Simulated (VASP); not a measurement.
# K2LiCrF6 (Fm-3m) in VASP: further runs

Runs on K2LiCrF6. Level: PBEsol. Tasks: single point.

All numbers are computed with VASP 6.6.1; they aren't measurements. Logs are shortened: lines on timing, memory, paths and dates and some standing lists are left out, and cuts for length are marked.

**1. The cell of the first run**

Symmetry: Fm-3m, No. 225, cubic system. The conventional cell has a = 7.954 Å, b = 7.954 Å, c = 7.954 Å, α = 90.00°, β = 90.00°, γ = 90.00°. K (site symmetry -43m) has 12 F at 2.81 Å and 4 Li at 3.44 Å and 4 Cr at 3.44 Å within 3.7 Å. Within 2.7 Å of Li (site symmetry m-3m) lie 6 F at 2.07 Å. Cr (site symmetry m-3m) has 6 F at 1.91 Å within 2.5 Å. F (site symmetry 4mm) has 1 Cr at 1.91 Å and 1 Li at 2.07 Å within 2.5 Å.

**2. Single point, PBEsol, collinear spin, ferromagnetic start**

The input, INCAR:

```
SYSTEM = K2LiCrF6
PREC = Accurate ; ENCUT = 520
EDIFF = 1E-6 ; ISMEAR = 0
SIGMA = 0.1 ; LREAL = .False.
LASPH = .True. ; NELM = 150
ALGO = Normal ; ISIF = 2
LWAVE = .False. ; LCHARG = .False.
ISPIN = 2 ; MAGMOM = 0 0 0 2.63 0 0 0 0 0 0
LORBIT = 11 ; LMAXMIX = 4
GGA = PS ; NBANDS = 52
```

The input, KPOINTS:

```
regular mesh
0
Gamma
  4 4 4
  0 0 0
```

The input, POSCAR:

```
K2LiCrF6
1.0
    0.0000000000      3.9768086392      3.9768086392
    3.9768086392      0.0000000000      3.9768086392
    3.9768086392      3.9768086392      0.0000000000
K Li Cr F
2 1 1 6
Direct
    0.2500000000      0.2500000000      0.2500000000
    0.7500000000      0.7500000000      0.7500000000
    0.5000000000      0.5000000000      0.5000000000
    0.0000000000      0.0000000000      0.0000000000
    0.7598463699      0.2401536301      0.2401536301
    0.2401536301      0.7598463699      0.7598463699
    0.2401536301      0.7598463699      0.2401536301
    0.7598463699      0.2401536301      0.7598463699
    0.2401536301      0.2401536301      0.7598463699
    0.7598463699      0.7598463699      0.2401536301
```

Potentials or basis: VASP PAW PBE potentials, release 64 (K_sv, Li_sv, Cr_pv, F).

On the command line:

```sh
$ cat potpaw_PBE.64/K_sv/POTCAR potpaw_PBE.64/Li_sv/POTCAR potpaw_PBE.64/Cr_pv/POTCAR potpaw_PBE.64/F/POTCAR > POTCAR
$ mpirun -np 1 vasp_std > vasp.out
```

OUTCAR:

```text
SYSTEM = K2LiCrF6
   PREC = Accurate
   ENCUT = 520
   EDIFF = 1E-6
   ISMEAR = 0
   LREAL = .False.
   LASPH = .True.
   NELM = 150
   ISIF = 2
   ISPIN = 2
   LORBIT = 11
   GGA = PS

 ion  position               nearest neighbor table
   1  0.250  0.250  0.250-   5 2.81   8 2.81  10 2.81   6 2.81   7 2.81  10 2.81   6 2.81   8 2.81
                             9 2.81   5 2.81   7 2.81   9 2.81   4 3.44   4 3.44   4 3.44   4 3.44
   2  0.750  0.750  0.750-   5 2.81   7 2.81  10 2.81   5 2.81   8 2.81   9 2.81   6 2.81   7 2.81
                             9 2.81   6 2.81   8 2.81  10 2.81   4 3.44   4 3.44   4 3.44   4 3.44
   3  0.500  0.500  0.500-   5 2.07   6 2.07   7 2.07   8 2.07   9 2.07  10 2.07
   4  0.000  0.000  0.000-   5 1.91   6 1.91   7 1.91   8 1.91   9 1.91  10 1.91   2 3.44   2 3.44
                             1 3.44   2 3.44   2 3.44   1 3.44   1 3.44   1 3.44
   5  0.760  0.240  0.240-   4 1.91   3 2.07   2 2.81   2 2.81   1 2.81   1 2.81
   6  0.240  0.760  0.760-   4 1.91   3 2.07   2 2.81   1 2.81   1 2.81   2 2.81
   7  0.240  0.760  0.240-   4 1.91   3 2.07   2 2.81   2 2.81   1 2.81   1 2.81
   8  0.760  0.240  0.760-   4 1.91   3 2.07   2 2.81   1 2.81   1 2.81   2 2.81
   9  0.240  0.240  0.760-   4 1.91   3 2.07   2 2.81   2 2.81   1 2.81   1 2.81
  10  0.760  0.760  0.240-   4 1.91   3 2.07   2 2.81   1 2.81   1 2.81   2 2.81

  LATTYP: Found a face centered cubic cell.
 ALAT       =     7.9536172784

  Lattice vectors:

 A1 = (   0.0000000000,   3.9768086392,   3.9768086392)
 A2 = (   3.9768086392,   0.0000000000,   3.9768086392)
 A3 = (   3.9768086392,   3.9768086392,   0.0000000000)

Analysis of symmetry for initial positions (statically):
=====================================================================
 Subroutine PRICEL returns:
 Original cell was already a primitive cell.

 Routine SETGRP: Setting up the symmetry group for a
 face centered cubic supercell.

 Subroutine GETGRP returns: Found 48 space group operations
 (whereof 48 operations were pure point group operations)
 out of a pool of 48 trial point group operations.

The static configuration has the point symmetry O_h .

Analysis of symmetry for dynamics (positions and initial velocities):
=====================================================================
 Subroutine PRICEL returns:
 Original cell was already a primitive cell.

 Routine SETGRP: Setting up the symmetry group for a
 face centered cubic supercell.

 Subroutine GETGRP returns: Found 48 space group operations
 (whereof 48 operations were pure point group operations)
 out of a pool of 48 trial point group operations.

The dynamic configuration has the point symmetry O_h .

Analysis of structural, dynamic, and magnetic symmetry:
=====================================================================
 Subroutine PRICEL returns:
 Original cell was already a primitive cell.

 Routine SETGRP: Setting up the symmetry group for a
[... 168 lines left out ...]
      4     -42.2480      1.00000
      5     -26.9485      1.00000
      6     -26.8803      1.00000
[... 405 lines left out ...]
     48      10.1153      0.00000
     49      10.9223      0.00000
 Fermi energy:         1.9139506769

 spin component 2

 k-point     1 :       0.0000    0.0000    0.0000
  band No.  band energies     occupation
      1     -42.2507      1.00000
      2     -39.7599      1.00000
      3     -39.7599      1.00000
      4     -39.7598      1.00000
      5     -26.9478      1.00000
      6     -26.8801      1.00000
[... 405 lines left out ...]
     48      10.9630      0.00000
     49      11.3127      0.00000
 [bands above 49 left out]

------------------------ aborting loop because EDIFF is reached ----------------------------------------

  FORCE on cell =-STRESS in cart. coord.  units (eV):
  Direction    XX          YY          ZZ          XY          YZ          ZX
  --------------------------------------------------------------------------------------
  -------------------------------------------------------------------------------------
  Total       -0.0509254     -0.0509254     -0.0509254      0.0000000      0.0000000      0.0000000
  in kB       -0.6486512     -0.6486512     -0.6486512      0.0000000      0.0000000      0.0000000
  external PRESSURE =      -0.6486512 kB  Pullay stress =       0.0000000 kB

 VOLUME and BASIS-vectors are now :
 -----------------------------------------------------------------------------
  energy-cutoff  :      520.00
  volume of cell :      125.79
      direct lattice vectors                 reciprocal lattice vectors
     0.000000000  3.976808639  3.976808639    -0.125728956  0.125728956  0.125728956
     3.976808639  0.000000000  3.976808639     0.125728956 -0.125728956  0.125728956
     3.976808639  3.976808639  0.000000000     0.125728956  0.125728956 -0.125728956

 POSITION                                       TOTAL-FORCE (eV/Angst)
 -----------------------------------------------------------------------------------
      1.98840      1.98840      1.98840         0.000000     -0.000000     -0.000000
      5.96521      5.96521      5.96521         0.000000      0.000000     -0.000000
      3.97681      3.97681      3.97681         0.000000      0.000000     -0.000000
      0.00000      0.00000      0.00000         0.000000      0.000000     -0.000000
      1.91009      3.97681      3.97681         0.080367      0.000000     -0.000000
      6.04353      3.97681      3.97681        -0.080367      0.000000     -0.000000
      3.97681      1.91009      3.97681         0.000000      0.080367     -0.000000
      3.97681      6.04353      3.97681         0.000000     -0.080367     -0.000000
      3.97681      3.97681      1.91009         0.000000      0.000000      0.080367
      3.97681      3.97681      6.04353         0.000000      0.000000     -0.080367
 -----------------------------------------------------------------------------------
    total drift:                               -0.000000     -0.000000      0.000000

  FREE ENERGIE OF THE ION-ELECTRON SYSTEM (eV)
  ---------------------------------------------------
  free  energy   TOTEN  =       -54.7774620740 eV

  energy  without entropy=      -54.7774620740  energy(sigma->0) =      -54.77746207

 total charge

# of ion       s       p       d       tot
------------------------------------------
    1        1.954   5.578   0.027   7.559
    2        1.954   5.578   0.027   7.559
    3        2.007   0.036   0.000   2.043
    4        0.282   6.354   4.061  10.697
    5        1.732   4.362   0.000   6.093
    6        1.732   4.362   0.000   6.093
    7        1.732   4.362   0.000   6.093
    8        1.732   4.362   0.000   6.093
    9        1.732   4.362   0.000   6.093
   10        1.732   4.362   0.000   6.093
--------------------------------------------------
tot         16.586  43.716   4.115  64.418

 magnetization (x)

# of ion       s       p       d       tot
------------------------------------------
    1        0.000   0.000   0.000   0.000
    2        0.000   0.000   0.000   0.000
    3       -0.000  -0.000   0.000  -0.001
    4        0.013   0.022   2.744   2.779
    5       -0.000   0.016   0.000   0.016
    6       -0.000   0.016   0.000   0.016
    7       -0.000   0.016   0.000   0.016
    8       -0.000   0.016   0.000   0.016
    9       -0.000   0.016   0.000   0.016
   10       -0.000   0.016   0.000   0.016
--------------------------------------------------
tot          0.011   0.120   2.745   2.876
```

Wall time 92 s (1 thread of Intel Xeon 6975P-C (Granite Rapids), shared host); peak memory 0.36 GiB.

What came out:

| Property | Result |
| --- | --- |
| Free energy | -54.7775 eV |
| Largest force | 0.080 eV/Å |
| Band gap on the k mesh | 2.22 eV |
| Net moment | 3.00 μB per cell |
| Site moments | K +0.00; Li -0.00; Cr +2.78; F +0.02 μB |
| Valence electrons inside the program's atomic spheres | K 7.56; Li 2.04; Cr 10.70; F 6.09 |

Forces on the atoms (eV/Å):
```
K    0.000  0.000  0.000
K    0.000  0.000  0.000
Li   0.000  0.000  0.000
Cr   0.000  0.000  0.000
F    0.080  0.000  0.000
F   -0.080  0.000  0.000
F    0.000  0.080  0.000
F    0.000 -0.080  0.000
F    0.000  0.000  0.080
F    0.000  0.000 -0.080
```

Levels at points of the mesh, in eV from the valence-band top:
Spin up:
```csv
k point,band 36,band 37,band 38,band 39,band 40,band 41,band 42,band 43
"(0.00, 0.00, 0.00)",-3.17,-0.20,-0.20,-0.20,2.64,2.64,4.67,5.46
"(0.50, 0.00, 0.00)",-3.41,-0.15,-0.10,-0.10,2.43,2.43,5.46,6.71
"(0.50, 0.50, 0.00)",-3.19,-0.23,0.00,0.00,2.22,2.64,5.46,7.06
```
Spin down:
| k point | band 34 | band 35 | band 36 | band 37 | band 38 | band 39 |
| --- | --- | --- | --- | --- | --- | --- |
| (0.00, 0.00, 0.00) | -3.10 | -3.10 | -3.10 | 2.73 | 2.73 | 2.73 |
| (0.50, 0.00, 0.00) | -3.45 | -3.45 | -3.33 | 2.79 | 2.82 | 2.82 |
| (0.50, 0.50, 0.00) | -3.66 | -3.66 | -3.12 | 2.75 | 2.90 | 2.90 |

Caveat: the cutoff is under 1.25 times the usual one of these potentials, so pressure, stress and relaxed cells hold a basis-set (Pulay) error; the PAW data sets were made with another functional, which shifts forces and pressure a little; a cell with one magnetic atom can't hold antiferromagnetic order, which such compounds often take. A k mesh can miss the band edges.

**3. Single point, PBEsol, collinear spin, ferromagnetic start**

This run uses another cell than the first one, of 13.37 Å³/atom.

The input, INCAR:

```
PREC     = Accurate       # precision mode
ENCUT    = 520            # plane-wave cutoff, eV
EDIFF    = 1E-6           # SCF threshold, eV
ISMEAR   = 0              # smearing method
SIGMA    = 0.1            # smearing width, eV
LREAL    = F              # projectors in reciprocal space
LASPH    = T              # aspherical terms in the spheres
NELM     = 150            # most SCF steps
ALGO     = Normal         # electronic algorithm
ISIF     = 2              # what is computed and relaxed
LWAVE    = F              # write WAVECAR
LCHARG   = F              # write CHGCAR
ISPIN    = 2              # spin polarisation
MAGMOM   = 0 0 0 3 0 0 0 0 0 0 # initial moments
LORBIT   = 11             # projections on sites
LMAXMIX  = 4              # l up to which the mixer works
GGA      = PS             # functional
NBANDS   = 52             # bands
```

The input, KPOINTS:

```
regular mesh
0
Gamma
  4 4 4
```

The input, POSCAR:

```
K2LiCrF6
1.0
    0.0000000000      4.0582140000      4.0582140000
    4.0582140000      0.0000000000      4.0582140000
    4.0582140000      4.0582140000      0.0000000000
K Li Cr F
2 1 1 6
Direct
    0.2500000000      0.2500000000      0.2500000000
    0.7500000000      0.7500000000      0.7500000000
    0.5000000000      0.5000000000      0.5000000000
    0.0000000000      0.0000000000      0.0000000000
    0.7590910000      0.2409090000      0.2409090000
    0.2409090000      0.7590910000      0.7590910000
    0.2409090000      0.7590910000      0.2409090000
    0.7590910000      0.2409090000      0.7590910000
    0.2409090000      0.2409090000      0.7590910000
    0.7590910000      0.7590910000      0.2409090000
```

Potentials or basis: VASP PAW PBE potentials, release 64 (K_sv, Li_sv, Cr_pv, F).

On the command line:

```sh
$ cat potpaw_PBE.64/K_sv/POTCAR potpaw_PBE.64/Li_sv/POTCAR potpaw_PBE.64/Cr_pv/POTCAR potpaw_PBE.64/F/POTCAR > POTCAR
$ mpirun -np 1 vasp_std > vasp.out
```

Wall time 1.8 min (1 thread of Intel Xeon 6975P-C (Granite Rapids), shared host); peak memory 0.44 GiB.

It converged, with:

* Free energy: -54.6624 eV
* Largest force: 0.516 eV/Å
* Band gap on the k mesh: 2.03 eV
* Net moment: 3.00 μB per cell
* Site moments: K +0.00; Li -0.00; Cr +2.81; F +0.01 μB
* Valence electrons inside the program's atomic spheres: K 7.55; Li 2.04; Cr 10.54; F 6.08

Forces on the atoms (eV/Å):
```
K    0.000  0.000  0.000
K    0.000  0.000  0.000
Li   0.000  0.000  0.000
Cr   0.000  0.000  0.000
F   -0.516  0.000  0.000
F    0.516  0.000  0.000
F    0.000 -0.516  0.000
F    0.000  0.516  0.000
F    0.000  0.000 -0.516
F    0.000  0.000  0.516
```

Levels at points of the mesh, in eV from the valence-band top:
Spin up:
| k point | band 37 | band 38 | band 39 | band 40 | band 41 | band 42 |
| --- | --- | --- | --- | --- | --- | --- |
| (0.00, 0.00, 0.00) | -0.18 | -0.18 | -0.18 | 2.42 | 2.42 | 4.65 |
| (0.50, 0.00, 0.00) | -0.14 | -0.09 | -0.09 | 2.24 | 2.24 | 5.48 |
| (0.50, 0.50, 0.00) | -0.20 | 0.00 | 0.00 | 2.03 | 2.42 | 5.48 |
Spin down:
```csv
k point,band 32,band 33,band 34,band 35,band 36,band 37,band 38,band 39,band 40,band 41
"(0.00, 0.00, 0.00)",-3.08,-3.08,-2.72,-2.72,-2.72,2.79,2.79,2.79,3.91,3.91
"(0.50, 0.00, 0.00)",-3.12,-3.11,-3.05,-3.05,-2.94,2.84,2.86,2.86,3.75,3.75
"(0.50, 0.50, 0.00)",-3.33,-3.33,-3.24,-3.24,-2.74,2.81,2.93,2.93,3.55,3.93
```

Caveat: the cutoff is under 1.25 times the usual one of these potentials, so pressure, stress and relaxed cells hold a basis-set (Pulay) error; the PAW data sets were made with another functional, which shifts forces and pressure a little; a cell with one magnetic atom can't hold antiferromagnetic order, which such compounds often take.

**4. Single point, PBEsol, collinear spin, ferromagnetic start**

This run uses another cell than the first one, of 12.52 Å³/atom.

The input, INCAR:

```
SYSTEM = K2LiCrF6
PREC = Accurate
ENCUT = 520
EDIFF = 1E-6
ISMEAR = 0
SIGMA = 0.02
LREAL = .FALSE.
LASPH = .TRUE.
NELM = 150
ALGO = Normal
ISIF = 2
LWAVE = .FALSE.
LCHARG = .FALSE.
ISPIN = 2
MAGMOM = 0 0 0 2.57 0 0 0 0 0 0
LORBIT = 11
LMAXMIX = 4
GGA = PS
NBANDS = 52
```

The input, KPOINTS:

```
Automatic mesh
0
G
  6 6 6
  0 0 0
```

The input, POSCAR:

```
K2LiCrF6
1.0
    0.0000000000      3.9711243824      3.9711243824
    3.9711243824      0.0000000000      3.9711243824
    3.9711243824      3.9711243824      0.0000000000
K Li Cr F
2 1 1 6
Direct
    0.2500000000      0.2500000000      0.2500000000
    0.7500000000      0.7500000000      0.7500000000
    0.5000000000      0.5000000000      0.5000000000
    0.0000000000      0.0000000000      0.0000000000
    0.7595051744      0.2404948256      0.2404948256
    0.2404948256      0.7595051744      0.7595051744
    0.2404948256      0.7595051744      0.2404948256
    0.7595051744      0.2404948256      0.7595051744
    0.2404948256      0.2404948256      0.7595051744
    0.7595051744      0.7595051744      0.2404948256
```

On the command line:

```sh
$ cat potpaw_PBE.64/K_sv/POTCAR potpaw_PBE.64/Li_sv/POTCAR potpaw_PBE.64/Cr_pv/POTCAR potpaw_PBE.64/F/POTCAR > POTCAR
$ mpirun -np 1 vasp_std > vasp.out
```

Wall time 2.8 min (1 thread of Intel Xeon 6975P-C (Granite Rapids), shared host); peak memory 0.4 GiB.

The run converged. Its results:

- Free energy: -54.7769 eV
- Largest force: 0.063 eV/Å
- Band gap on the k mesh: 2.22 eV
- Net moment: 3.00 μB per cell
- Site moments: K +0.00; Li -0.00; Cr +2.78; F +0.02 μB
- Valence electrons inside the program's atomic spheres: K 7.56; Li 2.04; Cr 10.70; F 6.09

Forces in eV/Å, atoms in the order of the input:
```
K    0.000  0.000  0.000
K    0.000  0.000  0.000
Li   0.000  0.000  0.000
Cr   0.000  0.000  0.000
F    0.063  0.000  0.000
F   -0.063  0.000  0.000
F    0.000  0.063  0.000
F    0.000 -0.063  0.000
F    0.000  0.000  0.063
F    0.000  0.000 -0.063
```

Levels at points of the mesh, in eV from the valence-band top:
Spin up:
| k point | band 36 | band 37 | band 38 | band 39 | band 40 | band 41 | band 42 | band 43 |
| --- | --- | --- | --- | --- | --- | --- | --- | --- |
| (0.00, 0.00, 0.00) | -3.17 | -0.20 | -0.20 | -0.20 | 2.64 | 2.64 | 4.70 | 5.46 |
| (0.50, 0.00, 0.00) | -3.41 | -0.15 | -0.10 | -0.10 | 2.43 | 2.43 | 5.46 | 6.74 |
| (0.50, 0.50, 0.00) | -3.19 | -0.23 | 0.00 | 0.00 | 2.22 | 2.64 | 5.46 | 7.09 |
Spin down:
```csv
k point,band 34,band 35,band 36,band 37,band 38,band 39
"(0.00, 0.00, 0.00)",-3.10,-3.10,-3.10,2.73,2.73,2.73
"(0.50, 0.00, 0.00)",-3.45,-3.45,-3.33,2.78,2.81,2.81
"(0.50, 0.50, 0.00)",-3.66,-3.66,-3.12,2.75,2.90,2.90
```

Caveat: the cutoff is under 1.25 times the usual one of these potentials, so pressure, stress and relaxed cells hold a basis-set (Pulay) error; the PAW data sets were made with another functional, which shifts forces and pressure a little; a cell with one magnetic atom can't hold antiferromagnetic order, which such compounds often take. A k mesh can miss the band edges.

**5. The runs side by side**

| cell | k mesh | smearing | gap on the mesh (eV) | moment (μB) | largest force (eV/Å) |
| --- | --- | --- | --- | --- | --- |
| a = 5.624 Å, angles 60.0°, 10 atoms, atomic positions A | 4 × 4 × 4 | gaussian 0.1 eV | 2.22 | 3.00 | 0.08 |
| a = 5.739 Å, angles 60.0°, 10 atoms, atomic positions B | 4 × 4 × 4 | gaussian 0.1 eV | 2.03 | 3.00 | 0.52 |
| a = 5.616 Å, angles 60.0°, 10 atoms, atomic positions C | 6 × 6 × 6 | gaussian 0.02 eV | 2.22 | 3.00 | 0.06 |

Alike in all rows: task single point; level PBEsol; potentials or basis VASP PAW PBE potentials, release 64 (K_sv, Li_sv, Cr_pv, F); spin collinear, ferromagnetic start; cutoff (eV) 520.

Caveats: the cutoff is under 1.25 times the usual one of these potentials, so pressure, stress and relaxed cells hold a basis-set (Pulay) error; the PAW data sets were made with another functional, which shifts forces and pressure a little; a cell with one magnetic atom can't hold antiferromagnetic order, which such compounds often take.

Total energies depend on the potentials used, so only differences within one code and one set of settings carry meaning.
